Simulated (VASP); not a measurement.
# Cs2AgSbBr6 (Fm-3m) in VASP: single point with PBEsol

Aim: the single point of Cs2AgSbBr6 with PBEsol.

Everything below comes from runs of VASP 6.6.1. Logs are shortened: lines on timing, memory, paths and dates and some standing lists are left out, and cuts for length are marked.

### Step 1. The cell of the first run

It takes space group Fm-3m (No. 225, cubic). The conventional cell has a = 11.379 Å, b = 11.379 Å, c = 11.379 Å, α = 90.00°, β = 90.00°, γ = 90.00°. Within 5.3 Å of Cs (site symmetry -43m) lie 12 Br at 4.02 Å and 4 Ag at 4.93 Å and 4 Sb at 4.93 Å. Ag (site symmetry m-3m) has 6 Br at 2.86 Å within 3.8 Å. Within 3.7 Å of Sb (site symmetry m-3m) lie 6 Br at 2.83 Å. Br (site symmetry 4mm) has 1 Sb at 2.83 Å and 1 Ag at 2.86 Å within 3.7 Å.

### Step 2. Single point, PBEsol

Contents of INCAR:

```
  PREC = Accurate
  ENCUT = 520
  EDIFF = 1E-6
  ISMEAR = 0
  SIGMA = 0.01
  LREAL = False
  LASPH = True
  NELM = 60
  ALGO = Normal
  ISIF = 2
  LWAVE = False
  LCHARG = False
  GGA = PS
  NBANDS = 49
  LUSENCCL = False
```

Contents of KPOINTS:

```
Automatic mesh
0
Gamma
  2 2 2
```

Contents of POSCAR:

```
Cs2AgSbBr6
1.0
    0.0000000000      5.6892530000      5.6892530000
    5.6892530000      0.0000000000      5.6892530000
    5.6892530000      5.6892530000      0.0000000000
Cs Ag Sb Br
2 1 1 6
Direct
    0.7500000000      0.7500000000      0.7500000000
    0.2500000000      0.2500000000      0.2500000000
    0.5000000000      0.5000000000      0.5000000000
    0.0000000000      0.0000000000      0.0000000000
    0.7515540000      0.2484460000      0.2484460000
    0.2484460000      0.2484460000      0.7515540000
    0.2484460000      0.7515540000      0.7515540000
    0.2484460000      0.7515540000      0.2484460000
    0.7515540000      0.2484460000      0.7515540000
    0.7515540000      0.7515540000      0.2484460000
```

Potentials or basis: VASP PAW PBE potentials, release 64 (Cs_sv, Ag, Sb, Br).

On the command line:

```
cat potpaw_PBE.64/Cs_sv/POTCAR potpaw_PBE.64/Ag/POTCAR potpaw_PBE.64/Sb/POTCAR potpaw_PBE.64/Br/POTCAR > POTCAR
mpirun -np 1 vasp_std > vasp.out
```

OUTCAR:

```text
PREC = Accurate
   ENCUT = 520
   EDIFF = 1E-6
   ISMEAR = 0
   LREAL = False
   LASPH = True
   NELM = 60
   ISIF = 2
   GGA = PS

 ion  position               nearest neighbor table
   1  0.750  0.750  0.750-
   2  0.250  0.250  0.250-
   3  0.500  0.500  0.500-   5 2.86   6 2.86   7 2.86   8 2.86   9 2.86  10 2.86
   4  0.000  0.000  0.000-   5 2.83   6 2.83   7 2.83   8 2.83   9 2.83  10 2.83
   5  0.752  0.248  0.248-   4 2.83   3 2.86
   6  0.248  0.248  0.752-   4 2.83   3 2.86
   7  0.248  0.752  0.752-   4 2.83   3 2.86
   8  0.248  0.752  0.248-   4 2.83   3 2.86
   9  0.752  0.248  0.752-   4 2.83   3 2.86
  10  0.752  0.752  0.248-   4 2.83   3 2.86

  LATTYP: Found a face centered cubic cell.
 ALAT       =    11.3785060000

  Lattice vectors:

 A1 = (   0.0000000000,   5.6892530000,   5.6892530000)
 A2 = (   5.6892530000,   0.0000000000,   5.6892530000)
 A3 = (   5.6892530000,   5.6892530000,   0.0000000000)

Analysis of symmetry for initial positions (statically):
=====================================================================
 Subroutine PRICEL returns:
 Original cell was already a primitive cell.

 Routine SETGRP: Setting up the symmetry group for a
 face centered cubic supercell.

 Subroutine GETGRP returns: Found 48 space group operations
 (whereof 48 operations were pure point group operations)
 out of a pool of 48 trial point group operations.

The static configuration has the point symmetry O_h .

Analysis of symmetry for dynamics (positions and initial velocities):
=====================================================================
 Subroutine PRICEL returns:
 Original cell was already a primitive cell.

 Routine SETGRP: Setting up the symmetry group for a
 face centered cubic supercell.

 Subroutine GETGRP returns: Found 48 space group operations
 (whereof 48 operations were pure point group operations)
 out of a pool of 48 trial point group operations.

The dynamic configuration has the point symmetry O_h .

 Subroutine INISYM returns: Found 48 space group operations
 (whereof 48 operations are pure point group operations),
 and found     1 'primitive' translations

----------------------------------------------------------------------------------------

                                     Primitive cell

  volume of cell :     368.2949

  direct lattice vectors                    reciprocal lattice vectors
     0.000000000  5.689253000  5.689253000    -0.087885000  0.087885000  0.087885000
     5.689253000  0.000000000  5.689253000     0.087885000 -0.087885000  0.087885000
     5.689253000  5.689253000  0.000000000     0.087885000  0.087885000 -0.087885000

  length of vectors
     8.045818752  8.045818752  8.045818752     0.152221285  0.152221285  0.152221285

  position of ions in fractional coordinates (direct lattice)
     0.750000000  0.750000000  0.750000000
     0.250000000  0.250000000  0.250000000
     0.500000000  0.500000000  0.500000000
     0.000000000  0.000000000  0.000000000
     0.751554000  0.248446000  0.248446000
     0.248446000  0.248446000  0.751554000
     0.248446000  0.751554000  0.751554000
     0.248446000  0.751554000  0.248446000
     0.751554000  0.248446000  0.751554000
     0.751554000  0.751554000  0.248446000

  ion indices of the primitive-cell ions
   primitive index   ion index
                 1           1
                 2           2
                 3           3
                 4           4
                 5           5
                 6           6
                 7           7
                 8           8
                 9           9
                10          10

----------------------------------------------------------------------------------------

 KPOINTS: Automatic mesh

Automatic generation of k-mesh.
 Grid dimensions read from file:
 generate k-points for:    2    2    2

 Generating k-lattice:

  Cartesian coordinates                     Fractional coordinates (reciprocal lattice)
    -0.043942500  0.043942500  0.043942500     0.500000000  0.000000000  0.000000000
     0.043942500 -0.043942500  0.043942500     0.000000000  0.500000000  0.000000000
     0.043942500  0.043942500 -0.043942500     0.000000000  0.000000000  0.500000000

  Length of vectors
     0.076110643  0.076110643  0.076110643

  Shift w.r.t. Gamma in fractional coordinates (k-lattice)
     0.000000000  0.000000000  0.000000000

 Subroutine IBZKPT returns following result:
 ===========================================

 Found      3 irreducible k-points:

 Following reciprocal coordinates:
            Coordinates               Weight
  0.000000  0.000000  0.000000      1.000000
  0.500000  0.000000  0.000000      4.000000
  0.500000  0.500000  0.000000      3.000000
   k-points           NKPTS =      3   k-points in BZ     NKDIM =      3   number of bands    NBANDS=     49
   number of dos      NEDOS =    301   number of ions     NIONS =     10
   total plane-waves  NPLWV = 216000
   dimension x,y,z NGX =    60 NGY =   60 NGZ =   60
   dimension x,y,z NGXF=   120 NGYF=  120 NGZF=  120
   ions per type =               2   1   1   6
   NGX,Y,Z   is equivalent  to a cutoff of  12.40, 12.40, 12.40 a.u.
   NGXF,Y,Z  is equivalent  to a cutoff of  24.79, 24.79, 24.79 a.u.
 SYSTEM =  unknown system
   PREC   = accura    normal or accurate (medium, high low for compatibility)
   ISTART =      0    job   : 0-new  1-cont  2-samecut
   ICHARG =      2    charge: 1-file 2-atom 10-const
   ISPIN  =      1    spin polarized calculation?
   LNONCOLLINEAR =      F non collinear calculations
   LSORBIT =      F    spin-orbit coupling
   LASPH  =      T    aspherical Exc in radial PAW
   ENCUT  =  520.0 eV  38.22 Ry    6.18 a.u.  14.96 14.96 14.96*2*pi/ulx,y,z
   NELM   =     60;   NELMIN=  2; NELMDL= -5     # of ELM steps
   EDIFF  = 0.1E-05   stopping-criterion for ELM
   LREAL  =      F    real-space projection
   EDIFFG = 0.1E-04   stopping-criterion for IOM
   NSW    =      0    number of steps for IOM
   IBRION =     -1    ionic relax: 0-MD 1-quasi-New 2-CG
   NFREE  =      0    steps in history (QN), initial steepest desc. (CG)
   ISIF   =      2    stress and relaxation
   ISYM   =      2    0-nonsym 1-usesym 2-fastsym
   POTIM  = 0.5000    time-step for ionic-motion
   TEBEG  =    0.0;   TEEND  =   0.0 temperature during run
   PSTRESS=    0.0 pullay stress
   NELECT =      76.0000    total number of electrons
   NUPDOWN=      -1.0000    fix difference up-down
   EMIN   =  10.00;   EMAX   =-10.00  energy-range for DOS
   EFERMI =   0.00;   METHOD = LEGACY
   ISMEAR =     0;   SIGMA  =   0.01  broadening in eV -4-tet -1-fermi 0-gaus
   EFERMI_NEDOS =   21; number of points for ismear=-14 and -15
   IALGO  =     38    algorithm
   IMIX   =      4    mixing-type and parameters
     AMIX     =   0.40;   BMIX     =  1.00
     AMIX_MAG =   1.60;   BMIX_MAG =  1.00
  volume/ion in A,a.u.               =      36.83       248.54
  Fermi-wavevector in a.u.,A,eV,Ry     =   0.967418  1.828155 12.733657  0.935897
  Thomas-Fermi vector in A             =   2.097302
   LORBIT       =      0    0 simple, 1 ext, 2 COOP (PROOUT), +10 PAW based schemes
   GGA     = PS    functional components
   LHFCALC =     F    Hartree Fock is set to
   AEXX    =    0.0000 exact exchange contribution
   IVDW    =     0    specifies the selected vdW correction
   LEPSILON=     F    determine dielectric tensor
   LRPA    =     F    only Hartree local field effects (RPA)
 non-spin polarized calculation
 Gauss-broadening in eV      SIGMA  =   0.01
  energy-cutoff  :      520.00
  volume of cell :      368.29
 maximum number of plane-waves:      9922
 NGX is ok and might be reduce to    60
   NGX = 29   NGY = 29   NGZ = 29

 number of electron      76.0000003 magnetization

 Free energy of the ion-electron system (eV)
  ---------------------------------------------------
  ext. energy  EPLUGINS =         0.00000000
  ---------------------------------------------------
  free energy    TOTEN  =       -31.28589350 eV

  energy without entropy =      -31.28589350  energy(sigma->0) =      -31.28589350

 E-fermi :   1.1499     XC(G=0):  -8.1191

 val. band max:        1.0336276765   @ k =   0.5000   0.5000   0.0000
 cond. band min:       1.8070389488   @ k =   0.5000   0.0000   0.0000
 fundamental gap:      0.7734112723
 Fermi energy:         1.1498619781

 k-point     1 :       0.0000    0.0000    0.0000
  band No.  band energies     occupation
      1     -19.8149      2.00000
      2     -19.8097      2.00000
      3     -13.6398      2.00000
      4     -13.1546      2.00000
      5     -13.1546      2.00000
      6     -13.1546      2.00000
[... 41 lines left out ...]
     48       6.2396      0.00000
     49       6.2396      0.00000

 k-point     2 :       0.5000    0.0000    0.0000
  band No.  band energies     occupation
      1     -19.8121      2.00000
      2     -19.8121      2.00000
      3     -13.5387      2.00000
      4     -13.2921      2.00000
      5     -13.1185      2.00000
      6     -13.1185      2.00000
[... 41 lines left out ...]
     48       6.6158      0.00000
     49       7.0263      0.00000

 k-point     3 :       0.5000    0.5000    0.0000
  band No.  band energies     occupation
      1     -19.8128      2.00000
      2     -19.8111      2.00000
      3     -13.5306      2.00000
      4     -13.1614      2.00000
      5     -13.1614      2.00000
      6     -13.1591      2.00000
[... 41 lines left out ...]
     48       7.1113      0.00000
     49       7.4622      0.00000

------------------------ aborting loop because EDIFF is reached ----------------------------------------

  FORCE on cell =-STRESS in cart. coord.  units (eV):
  Direction    XX          YY          ZZ          XY          YZ          ZX
  --------------------------------------------------------------------------------------
  -------------------------------------------------------------------------------------
  Total       -3.2749433     -3.2749433     -3.2749433      0.0000000      0.0000000     -0.0000000
  in kB      -14.2468429    -14.2468429    -14.2468429      0.0000000      0.0000000     -0.0000000
  external PRESSURE =     -14.2468429 kB  Pullay stress =       0.0000000 kB

 VOLUME and BASIS-vectors are now :
 -----------------------------------------------------------------------------
  energy-cutoff  :      520.00
  volume of cell :      368.29
      direct lattice vectors                 reciprocal lattice vectors
     0.000000000  5.689253000  5.689253000    -0.087885000  0.087885000  0.087885000
     5.689253000  0.000000000  5.689253000     0.087885000 -0.087885000  0.087885000
     5.689253000  5.689253000  0.000000000     0.087885000  0.087885000 -0.087885000

 POSITION                                       TOTAL-FORCE (eV/Angst)
 -----------------------------------------------------------------------------------
      8.53388      8.53388      8.53388        -0.000000      0.000000     -0.000000
      2.84463      2.84463      2.84463         0.000000      0.000000      0.000000
      5.68925      5.68925      5.68925        -0.000000      0.000000      0.000000
      0.00000      0.00000      0.00000        -0.000000      0.000000      0.000000
      2.82694      5.68925      5.68925        -0.021285      0.000000      0.000000
      5.68925      5.68925      2.82694        -0.000000      0.000000     -0.021285
      8.55156      5.68925      5.68925         0.021285      0.000000      0.000000
      5.68925      2.82694      5.68925        -0.000000     -0.021285      0.000000
      5.68925      8.55156      5.68925        -0.000000      0.021285      0.000000
      5.68925      5.68925      8.55156        -0.000000      0.000000      0.021285
 -----------------------------------------------------------------------------------
    total drift:                                0.000000      0.000000      0.000000

  FREE ENERGIE OF THE ION-ELECTRON SYSTEM (eV)
  ---------------------------------------------------
  free  energy   TOTEN  =       -31.2858935030 eV

  energy  without entropy=      -31.2858935030  energy(sigma->0) =      -31.28589350
```

It took 31 s on 1 × NVIDIA H100 80GB with 1 thread of AMD EPYC 7R13 (Zen 3), shared host; peak memory 1.5 GiB.

What came out:

```yaml
Free_energy: -31.2859 eV
Pressure: -1.4 GPa
Largest_force: 0.021 eV/Å
Band_gap_on_the_k_mesh: 0.77 eV, indirect (least direct gap 1.95 eV)
```

Forces on the atoms (eV/Å):
```
Cs   0.000  0.000  0.000
Cs   0.000  0.000  0.000
Ag   0.000  0.000  0.000
Sb   0.000  0.000  0.000
Br  -0.021  0.000  0.000
Br   0.000  0.000 -0.021
Br   0.021  0.000  0.000
Br   0.000 -0.021  0.000
Br   0.000  0.021  0.000
Br   0.000  0.000  0.021
```

Caveat: the k points lie up to 0.48 Å⁻¹ apart; the PAW data sets were made with another functional, which shifts forces and pressure a little; spin-orbit coupling is left out, which moves the levels of the heavy elements. PBEsol gaps usually lie below the measured ones, often by a third to a half.
